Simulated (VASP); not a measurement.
## Ag3Pt4: work function with PBEsol

Ag3Pt4, a slab with vacuum:

```
Pt Ag
1.0
     2.79535    0.00000    0.00000
    -1.39767    2.42084    0.00000
     0.00000    0.00000   29.23949
Pt Ag
4 3
Direct
  0.33333 0.66667 0.25650
  0.00000 0.00000 0.41883
  0.66667 0.33333 0.58117
  0.33333 0.66667 0.74350
  0.66667 0.33333 0.33767
  0.33333 0.66667 0.50000
  0.00000 0.00000 0.66233
```

```
Program                : VASP 6.6.1
Task                   : work function
Functional             : PBEsol
Potentials or basis    : VASP PAW PBE potentials, release 64 (Pt, Ag)
Cutoff                 : 520 eV
k mesh                 : 8 × 8 × 1
Occupations            : fermi-dirac, width 0.05 eV
Spin                   : no spin polarisation
Dipole correction      : yes
Further INCAR settings : ALGO = Fast; EDIFF = 1e-06
```

- Largest force: 0.286 eV/Å
- Band gap on the k mesh: none (metal or under the smearing width)
- Work function of the upper face: 5.87 eV
- Work function of the lower face: 5.87 eV

Forces in eV/Å, atoms in the order of the input:
```
Pt   0.000  0.000  0.286
Pt   0.000  0.000  0.040
Pt   0.000  0.000 -0.040
Pt   0.000  0.000 -0.286
Ag   0.000  0.000 -0.078
Ag   0.000  0.000  0.000
Ag   0.000  0.000  0.078
```

Levels at points of the mesh, in eV from the Fermi level:
```csv
k point,band 34,band 35,band 36,band 37,band 38,band 39
"(0.00, 0.00, 0.00)",-0.66,-0.66,-0.51,-0.51,-0.21,-0.21
"(0.50, 0.00, 0.00)",0.61,0.68,0.68,1.34,1.88,1.94
```

It took 98 s on 1 thread of Intel(R) Xeon(R) 6975P-C (Granite Rapids), with other jobs on the host, peak memory 0.39 GiB.

Caveat: the PAW data sets were made with another functional, which shifts forces and pressure a little. Spin-orbit coupling is left out, which matters for the levels of Pt.
